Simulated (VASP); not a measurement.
# PtS2 under strain, part 3 of 4

How do the gap and the pressure of PtS2 answer to a change of volume or shape? All runs use LDA. Left out of this account: 1 further run (fields: a reference on another mesh). The start is a cell from a database of measured crystal structures.

VASP 6.6.1; LDA; plane waves and PAW (Pt, S).

Still holding for the runs below: Spin-orbit coupling is off here; with elements this heavy it splits and shifts levels by tenths of an eV or more.

So far, least gap on mesh and path (eV): step 2 (bands, cell as listed) 0.851; step 3 (cell volume +4.0 %) 0.793; step 4 (cell volume +8.0 %) 0.740.

## 5. Bands, sheared, principal strains -2.2, -0.4, +2.7 %

The cell is sheared at fixed volume, which lowers its symmetry.

Contents of INCAR:

```
SYSTEM = PtS2
PREC = Accurate
ENCUT = 400
EDIFF = 1E-06
NELM = 100
ISMEAR = -1
SIGMA = 0.05
LREAL = .FALSE.
ALGO = Normal
GGA = CA
NBANDS = 24
LASPH = .TRUE.
LORBIT = 11
LWAVE = .FALSE.
LCHARG = .FALSE.
KPAR = 4
```

Contents of POSCAR:

```
PtS2
1.0
    3.5706460000      0.0609540000     -0.0441790000
   -1.7325350000      3.0581170000      0.0212240000
   -0.0628270000     -0.0014210000      4.9697670000
Pt S
1 2
Direct
    0.0000000000      0.0000000000      0.0000000000
    0.3333333333      0.6666666667      0.2270000000
    0.6666666667      0.3333333333      0.7730000000
```

Contents of KPOINTS:

```
Automatic mesh
0
Gamma
8 8 5
0 0 0
```

Contents of KPOINTS_OPT:

```
Line mode
16
Line-mode
Reciprocal
  0.00000000   0.00000000   0.50000000 X
  0.00000000   0.00000000   0.00000000 GAMMA

  0.00000000   0.00000000   0.00000000 GAMMA
  0.00000000   0.50000000   0.00000000 Y

  0.00000000   0.50000000   0.50000000 L
  0.00000000   0.00000000   0.00000000 GAMMA

  0.00000000   0.00000000   0.00000000 GAMMA
 -0.50000000   0.00000000   0.00000000 Z

 -0.50000000   0.00000000   0.50000000 N
  0.00000000   0.00000000   0.00000000 GAMMA

  0.00000000   0.00000000   0.00000000 GAMMA
 -0.50000000   0.50000000   0.00000000 M

 -0.50000000   0.50000000   0.50000000 R
  0.00000000   0.00000000   0.00000000 GAMMA
```

Potentials, in the order of the species: Pt and S (LDA family, release 64).

On the command line:

```sh
$ mpirun -np 4 vasp_std
```

Output:

```text
[... set-up lines as in an earlier step ...]
 entering main loop
       N       E                     dE             d eps       ncg     rms          rms(c)
DAV:   1     0.851416155732E+02    0.85142E+02   -0.85350E+03  8032   0.655E+02
DAV:   2    -0.155387799370E+02   -0.10068E+03   -0.95770E+02  9672   0.165E+02
DAV:   3    -0.194532100421E+02   -0.39144E+01   -0.38935E+01  9936   0.314E+01
DAV:   4    -0.194881643498E+02   -0.34954E-01   -0.34950E-01  9160   0.339E+00
DAV:   5    -0.194886962725E+02   -0.53192E-03   -0.53192E-03 10168   0.413E-01    0.199E+01
DAV:   6    -0.183469433097E+02    0.11418E+01   -0.41674E+00  8296   0.179E+01    0.122E+01
DAV:   7    -0.181178207496E+02    0.22912E+00   -0.84015E-01  8048   0.780E+00    0.610E+00
DAV:   8    -0.180764712387E+02    0.41350E-01   -0.51484E-02 10184   0.156E+00    0.888E-01
DAV:   9    -0.180747681433E+02    0.17031E-02   -0.46256E-03  9304   0.480E-01    0.207E-01
DAV:  10    -0.180747904765E+02   -0.22333E-04   -0.43481E-04 10120   0.113E-01    0.909E-02
DAV:  11    -0.180747930380E+02   -0.25615E-05   -0.23793E-05  9432   0.424E-02    0.261E-02
DAV:  12    -0.180747926866E+02    0.35139E-06   -0.40760E-06  9960   0.163E-02
   1 F= -.18074793E+02 E0= -.18074759E+02  d E =-.669905E-04
 Start KPOINTS_OPT (optional k-point list driver)
k-point batch [1-112\112]
       N       E                     dE             ncg
DAV:   1     0.164466708673E+05   -0.22309E+05     5464
DAV:   2     0.484700519317E+04   -0.11600E+05     6736
DAV:   3     0.439433053808E+04   -0.45267E+03     6800
DAV:   4     0.438973891522E+04   -0.45916E+01     6344
DAV:   5     0.438965159435E+04   -0.87321E-01     6928
DAV:   6     0.438964935729E+04   -0.22371E-02     6456
DAV:   7     0.438964929378E+04   -0.63507E-04     6952
DAV:   8     0.438964929217E+04   -0.16152E-05     5224
DAV:   9     0.438964929195E+04   -0.22290E-06     4888
```

Elapsed: 41 s, on 4 MPI ranks of AMD EPYC 7R43, shared host; peak memory 1.1 GiB; 2.6 min of CPU time.

From OUTCAR (step 5):

```text
   k-points           NKPTS =    162   k-points in BZ     NKDIM =    162   number of bands    NBANDS=     24

   ENCUT  =  400.0 eV  29.40 Ry    5.42 a.u.   5.82  5.73  8.11*2*pi/ulx,y,z

   NELECT =      22.0000    total number of electrons

 E-fermi :   6.9759

 k-point     1 :       0.0000    0.0000    0.0000
  band No.  band energies     occupation
    ...
      7       2.6615      2.00000
      8       4.8516      2.00000
      9       5.4119      2.00000
     10       5.4648      2.00000
     11       6.5132      1.99981
     12       8.8688      0.00000
     13       9.0732      0.00000
     14      11.1848      0.00000
     15      12.1072      0.00000
     16      14.0296      0.00000
    ...

  Total        0.9540670      0.8653040      1.1810774     -1.6242041     -0.0605847      1.4986272
  in kB       27.9023314     25.3063956     34.5414027    -47.5009400     -1.7718400     43.8283586
  external PRESSURE =      29.2500433 kB  Pullay stress =       0.0000000 kB

 POSITION                                       TOTAL-FORCE (eV/Angst)
 -----------------------------------------------------------------------------------
      0.00000      0.00000      0.00000         0.000000     -0.000000      0.000000
      0.02093      2.05874      1.12756         0.589550     -0.031213      0.856834
      1.75435      1.05891      3.81925        -0.589550      0.031213     -0.856834
 -----------------------------------------------------------------------------------
    total drift:                                0.000000     -0.000000     -0.000000

  FREE ENERGIE OF THE ION-ELECTRON SYSTEM (eV)
  ---------------------------------------------------
  free  energy   TOTEN  =       -18.0747926866 eV

  energy  without entropy=      -18.0747256961  energy(sigma->0) =      -18.07475919

[... 15 further parts left out ...]
```

The path and its labels are those of the sheared lattice, so a letter need not mean the same point as in the unstrained cell.

Numbers from this step:

| Property | Result |
| --- | --- |
| irreducible k-points | 162 |
| symmetry operations | 2 |
| Fermi energy | 6.976 eV |
| pressure | 2.925 GPa |
| least gap on mesh and path | 0.4207 eV |
| least direct gap on mesh and path | 0.7228 eV |
| valence top at k | 0, 0.1667, 0.1667 |
| conduction bottom at k | -0.3, 0, 0.3 |
| least direct gap at k | -0.25, 0, 0.2 |

The electronic bands at the labelled points (eV, zero at the valence-band top; v1 is the highest filled band, c1 the lowest empty one):

| point | v4 | v3 | v2 | v1 | c1 | c2 | c3 | c4 |
| --- | --- | --- | --- | --- | --- | --- | --- | --- |
| X | -2.65 | -1.46 | -1.46 | -0.97 | 2.63 | 2.94 | 5.25 | 7.00 |
| 0.47 of the way | -2.16 | -1.38 | -1.36 | -0.70 | 2.41 | 2.68 | 4.77 | 6.37 |
| Γ | -1.85 | -1.29 | -1.24 | -0.19 | 2.17 | 2.37 | 4.48 | 5.41 |
| 0.47 of the way | -3.09 | -1.59 | -1.54 | -0.59 | 1.31 | 2.16 | 5.33 | 7.22 |
| Y | -3.49 | -3.36 | -3.07 | -2.43 | 1.54 | 2.73 | 5.32 | 6.30 |
| jump to L | -3.39 | -3.25 | -2.82 | -1.36 | 1.81 | 2.23 | 5.26 | 5.26 |
| 0.53 of the way | -3.08 | -1.47 | -1.32 | -0.10 | 0.77 | 1.74 | 5.00 | 6.84 |
| Γ | -1.85 | -1.29 | -1.24 | -0.19 | 2.17 | 2.37 | 4.48 | 5.41 |
| 0.47 of the way | -3.09 | -1.61 | -1.50 | -0.60 | 1.14 | 2.35 | 5.37 | 7.25 |
| Z | -3.43 | -3.36 | -3.08 | -2.41 | 1.40 | 2.88 | 5.47 | 6.55 |
| jump to N | -3.36 | -3.08 | -2.88 | -1.26 | 1.90 | 2.09 | 5.34 | 5.36 |
| 0.53 of the way | -3.08 | -1.44 | -1.25 | -0.20 | 0.63 | 1.92 | 5.08 | 6.82 |
| Γ | -1.85 | -1.29 | -1.24 | -0.19 | 2.17 | 2.37 | 4.48 | 5.41 |
| 0.53 of the way | -3.21 | -1.80 | -1.72 | -0.83 | 1.52 | 2.06 | 5.16 | 7.50 |
| M | -3.50 | -3.42 | -3.10 | -2.45 | 1.68 | 2.59 | 5.17 | 6.13 |
| jump to R | -3.45 | -3.42 | -2.75 | -1.48 | 1.76 | 2.27 | 5.18 | 5.21 |
| 0.47 of the way | -3.09 | -1.72 | -1.63 | -1.46 | 1.73 | 2.08 | 5.50 | 6.95 |
| Γ | -1.85 | -1.29 | -1.24 | -0.19 | 2.17 | 2.37 | 4.48 | 5.41 |

Of the projections kept (Pt, S), the largest for each band there; the rest of the weight can lie on other orbitals:

| point | v4 | v3 | v2 | v1 | c1 | c2 | c3 | c4 |
| --- | --- | --- | --- | --- | --- | --- | --- | --- |
| X | S 0.99 | S 0.87 | S 0.89 | Pt 0.59 | S 0.54 | S 0.55 | Pt 0.73 | Pt 0.98 |
| Γ | Pt 0.82 | S 0.87 | S 0.85 | S 1.00 | S 0.54 | S 0.55 | Pt 0.55 | S 0.58 |
| Y | Pt 1.00 | Pt 0.99 | S 0.89 | Pt 0.73 | Pt 0.57 | S 0.57 | Pt 0.71 | Pt 0.66 |
| L | Pt 0.99 | S 0.74 | Pt 0.82 | S 0.88 | S 0.52 | Pt 0.50 | S 0.58 | Pt 0.60 |
| Γ | Pt 0.82 | S 0.87 | S 0.85 | S 1.00 | S 0.54 | S 0.55 | Pt 0.55 | S 0.58 |
| Z | S 0.76 | Pt 0.99 | S 0.88 | Pt 0.72 | Pt 0.57 | S 0.59 | Pt 0.70 | Pt 0.65 |

Force by atom:

| atom | x (eV/Å) | y (eV/Å) | z (eV/Å) | size |
| --- | --- | --- | --- | --- |
| Pt1 | 0.00 | 0.00 | 0.00 | 0.00 |
| S2 | 0.59 | -0.03 | 0.86 | 1.04 |
| S3 | -0.59 | 0.03 | -0.86 | 1.04 |

The gap is 0.42 eV, indirect. The path differs from that of the listed cell and a band edge lies off the zone's corner points, so the two gaps may rest on unlike samples; on the common mesh the gap moves by -0.29 eV. The pressure is 2.93 GPa, and the symmetry operations fall from 12 to 2.

## 6. Bands, volume times 0.96

The cell is compressed evenly, with fractional positions held.

INCAR is that of step 5.

Contents of POSCAR:

```
PtS2
1.0
    3.4953130487      0.0000000000      0.0000000000
   -1.7476565244      3.0270298944      0.0000000000
    0.0000000000      0.0000000000      4.9706997601
Pt S
1 2
Direct
    0.0000000000      0.0000000000      0.0000000000
    0.3333333333      0.6666666667      0.2270000000
    0.6666666667      0.3333333333      0.7730000000
```

KPOINTS is that of step 5.

Contents of KPOINTS_OPT:

```
Line mode
16
Line-mode
Reciprocal
  0.00000000   0.00000000   0.00000000 GAMMA
  0.50000000   0.00000000   0.00000000 M

  0.50000000   0.00000000   0.00000000 M
  0.33333333   0.33333333   0.00000000 K

  0.33333333   0.33333333   0.00000000 K
  0.00000000   0.00000000   0.00000000 GAMMA

  0.00000000   0.00000000   0.00000000 GAMMA
  0.00000000   0.00000000   0.50000000 A

  0.00000000   0.00000000   0.50000000 A
  0.50000000   0.00000000   0.50000000 L

  0.50000000   0.00000000   0.50000000 L
  0.33333333   0.33333333   0.50000000 H

  0.33333333   0.33333333   0.50000000 H
  0.00000000   0.00000000   0.50000000 A

  0.50000000   0.00000000   0.50000000 L
  0.50000000   0.00000000   0.00000000 M

  0.33333333   0.33333333   0.00000000 K
  0.33333333   0.33333333   0.50000000 H
```

On the command line:

```sh
$ mpirun -np 4 vasp_std
```

Output:

```text
[... set-up lines as in an earlier step ...]
 entering main loop
       N       E                     dE             d eps       ncg     rms          rms(c)
DAV:   1     0.846237436752E+02    0.84624E+02   -0.85402E+03  2000   0.655E+02
DAV:   2    -0.155048708505E+02   -0.10013E+03   -0.94955E+02  2376   0.166E+02
DAV:   3    -0.194240404075E+02   -0.39192E+01   -0.38984E+01  2448   0.316E+01
DAV:   4    -0.194589994589E+02   -0.34959E-01   -0.34955E-01  2240   0.339E+00
DAV:   5    -0.194595088353E+02   -0.50938E-03   -0.50937E-03  2504   0.406E-01    0.220E+01
DAV:   6    -0.182594224663E+02    0.12001E+01   -0.38721E+00  2064   0.176E+01    0.130E+01
DAV:   7    -0.180719103055E+02    0.18751E+00   -0.76515E-01  1968   0.749E+00    0.646E+00
DAV:   8    -0.180265617358E+02    0.45349E-01   -0.50240E-02  2520   0.172E+00    0.861E-01
DAV:   9    -0.180252668577E+02    0.12949E-02   -0.51064E-03  2192   0.484E-01    0.199E-01
DAV:  10    -0.180252883869E+02   -0.21529E-04   -0.36889E-04  2456   0.113E-01    0.107E-01
DAV:  11    -0.180252937103E+02   -0.53235E-05   -0.22915E-05  2296   0.394E-02    0.366E-02
DAV:  12    -0.180252932491E+02    0.46124E-06   -0.48403E-06  2472   0.174E-02
   1 F= -.18025293E+02 E0= -.18025288E+02  d E =-.951745E-05
 Start KPOINTS_OPT (optional k-point list driver)
k-point batch [1-40\144]
       N       E                     dE             ncg
DAV:   1     0.515596953203E+04   -0.16847E+05     1968
DAV:   2     0.115050280631E+04   -0.40055E+04     2360
DAV:   3     0.100751248884E+04   -0.14299E+03     2464
DAV:   4     0.100606461231E+04   -0.14479E+01     2312
DAV:   5     0.100603706045E+04   -0.27552E-01     2528
DAV:   6     0.100603636578E+04   -0.69467E-03     2376
DAV:   7     0.100603634649E+04   -0.19289E-04     2488
DAV:   8     0.100603634601E+04   -0.48407E-06     1816
[...]
k-point batch [121-144\144]
       N       E                     dE             ncg
DAV:   1     0.110438519440E+05   -0.14228E+05     1168
DAV:   2     0.863210648645E+04   -0.24117E+04     1480
DAV:   3     0.854990274092E+04   -0.82204E+02     1440
DAV:   4     0.854907920583E+04   -0.82354E+00     1432
DAV:   5     0.854906316939E+04   -0.16036E-01     1512
DAV:   6     0.854906275738E+04   -0.41202E-03     1424
DAV:   7     0.854906274557E+04   -0.11810E-04     1512
DAV:   8     0.854906274528E+04   -0.29376E-06     1152
```

Elapsed: 23 s, on 4 MPI ranks; peak memory 0.56 GiB; 89 s of CPU time.

OUTCAR, selected parts (step 6):

```text
   ENCUT  =  400.0 eV  29.40 Ry    5.42 a.u.   5.70  5.70  8.11*2*pi/ulx,y,z

   NELECT =      22.0000    total number of electrons

 E-fermi :   7.6402

 k-point     1 :       0.0000    0.0000    0.0000
  band No.  band energies     occupation
    ...
      7       2.9349      2.00000
      8       5.3193      2.00000
      9       6.0237      2.00000
     10       6.0237      2.00000
     11       7.0283      1.99999
     12       9.7457      0.00000
     13       9.7457      0.00000
     14      11.8039      0.00000
     15      13.0717      0.00000
     16      15.0221      0.00000
    ...

  Total        3.9921326      3.9921326      2.7394966     -0.0000000      0.0000000      0.0000000
  in kB      121.6172626    121.6172626     83.4566649     -0.0000000      0.0000000      0.0000000
  external PRESSURE =     108.8970634 kB  Pullay stress =       0.0000000 kB

 POSITION                                       TOTAL-FORCE (eV/Angst)
 -----------------------------------------------------------------------------------
      0.00000      0.00000      0.00000        -0.000000      0.000000      0.000000
     -0.00000      2.01802      1.12835         0.000000      0.000000      1.466791
      1.74766      1.00901      3.84235        -0.000000     -0.000000     -1.466791
 -----------------------------------------------------------------------------------
    total drift:                                0.000000     -0.000000     -0.000000

  FREE ENERGIE OF THE ION-ELECTRON SYSTEM (eV)
  ---------------------------------------------------
  free  energy   TOTEN  =       -18.0252932491 eV

  energy  without entropy=      -18.0252837317  energy(sigma->0) =      -18.02528849

[... 3 parts as in an earlier step ...]

[... 13 further parts left out ...]
```

Numbers from this step:

* irreducible k-points: 40
* symmetry operations: 12
* free energy (TOTEN): -18.03 eV
* Fermi energy: 7.640 eV
* pressure: 10.89 GPa
* least gap on mesh and path: 0.9078 eV
* least direct gap on mesh and path: 0.9414 eV
* valence top at k: 0.08889, 0.08889, 0
* conduction bottom at k: 0, 0.25, 0.2
* least direct gap at k: 0, 0.25, 0.2

Electronic bands along the path, in eV, zero at the valence-band top; v1 is the highest filled band, c1 the lowest empty one:

| point | v4 | v3 | v2 | v1 | c1 | c2 | c3 | c4 |
| --- | --- | --- | --- | --- | --- | --- | --- | --- |
| Γ | -1.86 | -1.15 | -1.15 | -0.15 | 2.57 | 2.57 | 4.63 | 5.89 |
| 0.53 of the way | -3.23 | -1.65 | -1.65 | -0.82 | 1.59 | 2.48 | 5.37 | 7.94 |
| M | -3.51 | -3.41 | -3.19 | -2.38 | 1.82 | 3.00 | 5.57 | 6.39 |
| 0.53 of the way | -3.59 | -3.20 | -2.47 | -1.33 | 1.42 | 1.72 | 5.71 | 7.46 |
| K | -3.91 | -2.81 | -1.53 | -1.53 | 1.02 | 1.02 | 5.66 | 7.99 |
| 0.53 of the way | -3.26 | -1.90 | -1.67 | -0.16 | 1.47 | 1.97 | 6.37 | 7.01 |
| Γ | -1.86 | -1.15 | -1.15 | -0.15 | 2.57 | 2.57 | 4.63 | 5.89 |
| 0.53 of the way | -2.20 | -1.27 | -1.27 | -0.58 | 2.85 | 2.85 | 4.86 | 6.87 |
| A | -2.69 | -1.35 | -1.35 | -0.81 | 3.10 | 3.10 | 5.30 | 7.54 |
| 0.47 of the way | -2.98 | -1.40 | -1.30 | -0.69 | 1.19 | 2.12 | 5.60 | 7.34 |
| L | -3.45 | -3.23 | -2.84 | -1.39 | 2.16 | 2.52 | 5.27 | 5.42 |
| 0.47 of the way | -3.55 | -3.51 | -2.07 | -1.70 | 1.95 | 2.62 | 6.03 | 6.21 |
| H | -3.79 | -3.76 | -1.96 | -1.96 | 2.31 | 2.31 | 7.49 | 7.69 |
| 0.53 of the way | -3.12 | -1.41 | -1.26 | -0.94 | 1.00 | 1.91 | 6.62 | 7.01 |
| A | -2.69 | -1.35 | -1.35 | -0.81 | 3.10 | 3.10 | 5.30 | 7.54 |
| jump to L | -3.45 | -3.23 | -2.84 | -1.39 | 2.16 | 2.52 | 5.27 | 5.42 |
| 0.47 of the way | -3.45 | -3.37 | -2.95 | -1.86 | 2.33 | 2.51 | 4.91 | 5.95 |
| M | -3.51 | -3.41 | -3.19 | -2.38 | 1.82 | 3.00 | 5.57 | 6.39 |
| jump to K | -3.91 | -2.81 | -1.53 | -1.53 | 1.02 | 1.02 | 5.66 | 7.99 |
| 0.47 of the way | -3.89 | -3.20 | -1.75 | -1.75 | 1.58 | 1.58 | 6.36 | 7.94 |
| H | -3.79 | -3.76 | -1.96 | -1.96 | 2.31 | 2.31 | 7.49 | 7.69 |

Of the projections kept (Pt, S), the largest for each band there; the rest of the weight can lie on other orbitals:

| point | v4 | v3 | v2 | v1 | c1 | c2 | c3 | c4 |
| --- | --- | --- | --- | --- | --- | --- | --- | --- |
| Γ | Pt 0.82 | S 0.86 | S 0.86 | S 1.00 | S 0.56 | S 0.56 | Pt 0.53 | S 0.61 |
| M | Pt 1.00 | Pt 0.98 | S 0.88 | Pt 0.70 | Pt 0.59 | S 0.58 | Pt 0.70 | Pt 0.66 |
| K | Pt 1.00 | S 0.73 | Pt 0.63 | Pt 0.63 | Pt 0.62 | Pt 0.62 | Pt 0.79 | Pt 0.51 |
| Γ | Pt 0.82 | S 0.86 | S 0.86 | S 1.00 | S 0.56 | S 0.56 | Pt 0.53 | S 0.61 |
| A | S 0.99 | S 0.88 | S 0.88 | Pt 0.58 | S 0.56 | S 0.56 | Pt 0.75 | S 0.52 |
| L | Pt 0.98 | S 0.73 | Pt 0.81 | S 0.87 | S 0.53 | Pt 0.51 | S 0.60 | Pt 0.61 |

Force by atom:

| atom | x (eV/Å) | y (eV/Å) | z (eV/Å) | size |
| --- | --- | --- | --- | --- |
| Pt1 | 0.00 | 0.00 | 0.00 | 0.00 |
| S2 | 0.00 | 0.00 | 1.47 | 1.47 |
| S3 | 0.00 | 0.00 | -1.47 | 1.47 |

The gap is 0.91 eV, indirect. That is +0.06 eV from the cell as listed. The pressure is 10.89 GPa.

(Continued in part 4 of 4.)

[Lines on the potential files, build, host, timing and source positions are cut from VASP's logs without a mark.]

[Logs are printed without paths, hosts, clocks, repeated set-up lines and the standing remarks that a program may print on its own settings, such as how far it seeks lower states.]

[Hosts, paths, dates, database ids (printed as entryN), source tags and the programs' standing remarks are cut or masked in the printed files.]

[A measured line is paired with the nearest computed mode of its activity, which favours agreement.]

[In band tables of VASP the shares of atoms and orbitals are scaled to a sum of 1 inside the atoms' spheres.]
